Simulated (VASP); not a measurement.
A run of VASP 6.6.1:

The input INCAR:

```
PREC = Accurate
ENCUT = 520
EDIFF = 1E-6
ISMEAR = 0
SIGMA = 0.05
LREAL = False
LASPH = True
NELM = 100
ALGO = Fast
ISIF = 2
LWAVE = False
LCHARG = True
LDIPOL = True
IDIPOL = 3
DIPOL = 0.5 0.5 0.500
GGA = PE
LELF = True
LVHAR = True
LVACPOTAV = True
```

File KPOINTS:

```
Automatic mesh
0
Gamma
  8 8 1
```

File POSCAR:

```
Ga2GeTe2
1.0
    4.0721650926      0.0000000000      0.0000000000
   -2.0360825463      3.5265984186      0.0000000000
    0.0000000000      0.0000000000     33.3381914790
Ga Te Ge
4 4 2
Direct
    0.6666666667      0.3333333333      0.2249672123
    0.0000000000      0.0000000000      0.4149380219
    0.3333333333      0.6666666667      0.5850619781
    0.6666666667      0.3333333333      0.7750327877
    0.0000000000      0.0000000000      0.2626630703
    0.6666666667      0.3333333333      0.3772421639
    0.6666666667      0.3333333333      0.6227578361
    0.3333333333      0.6666666667      0.7373369297
    0.0000000000      0.0000000000      0.4880126649
    0.3333333333      0.6666666667      0.5119873351
```

Potentials or basis: VASP PAW PBE potentials, release 64 (Ga_d, Te, Ge_d).

Launch:

```console
$ cat potpaw_PBE.64/Ga_d/POTCAR potpaw_PBE.64/Te/POTCAR potpaw_PBE.64/Ge_d/POTCAR > POTCAR
$ mpirun -np 1 vasp_std > vasp.out
```

Hardware: 1 thread of Intel(R) Xeon(R) Platinum 8488C (Sapphire Rapids) (shared host).

Q: Estimate the wall time of this run.

A: Wall time 9.1 min on 1 thread of Intel(R) Xeon(R) Platinum 8488C (Sapphire Rapids), with other jobs on the host, peak memory 0.66 GiB. Counts: scf iterations 23, k points 10.
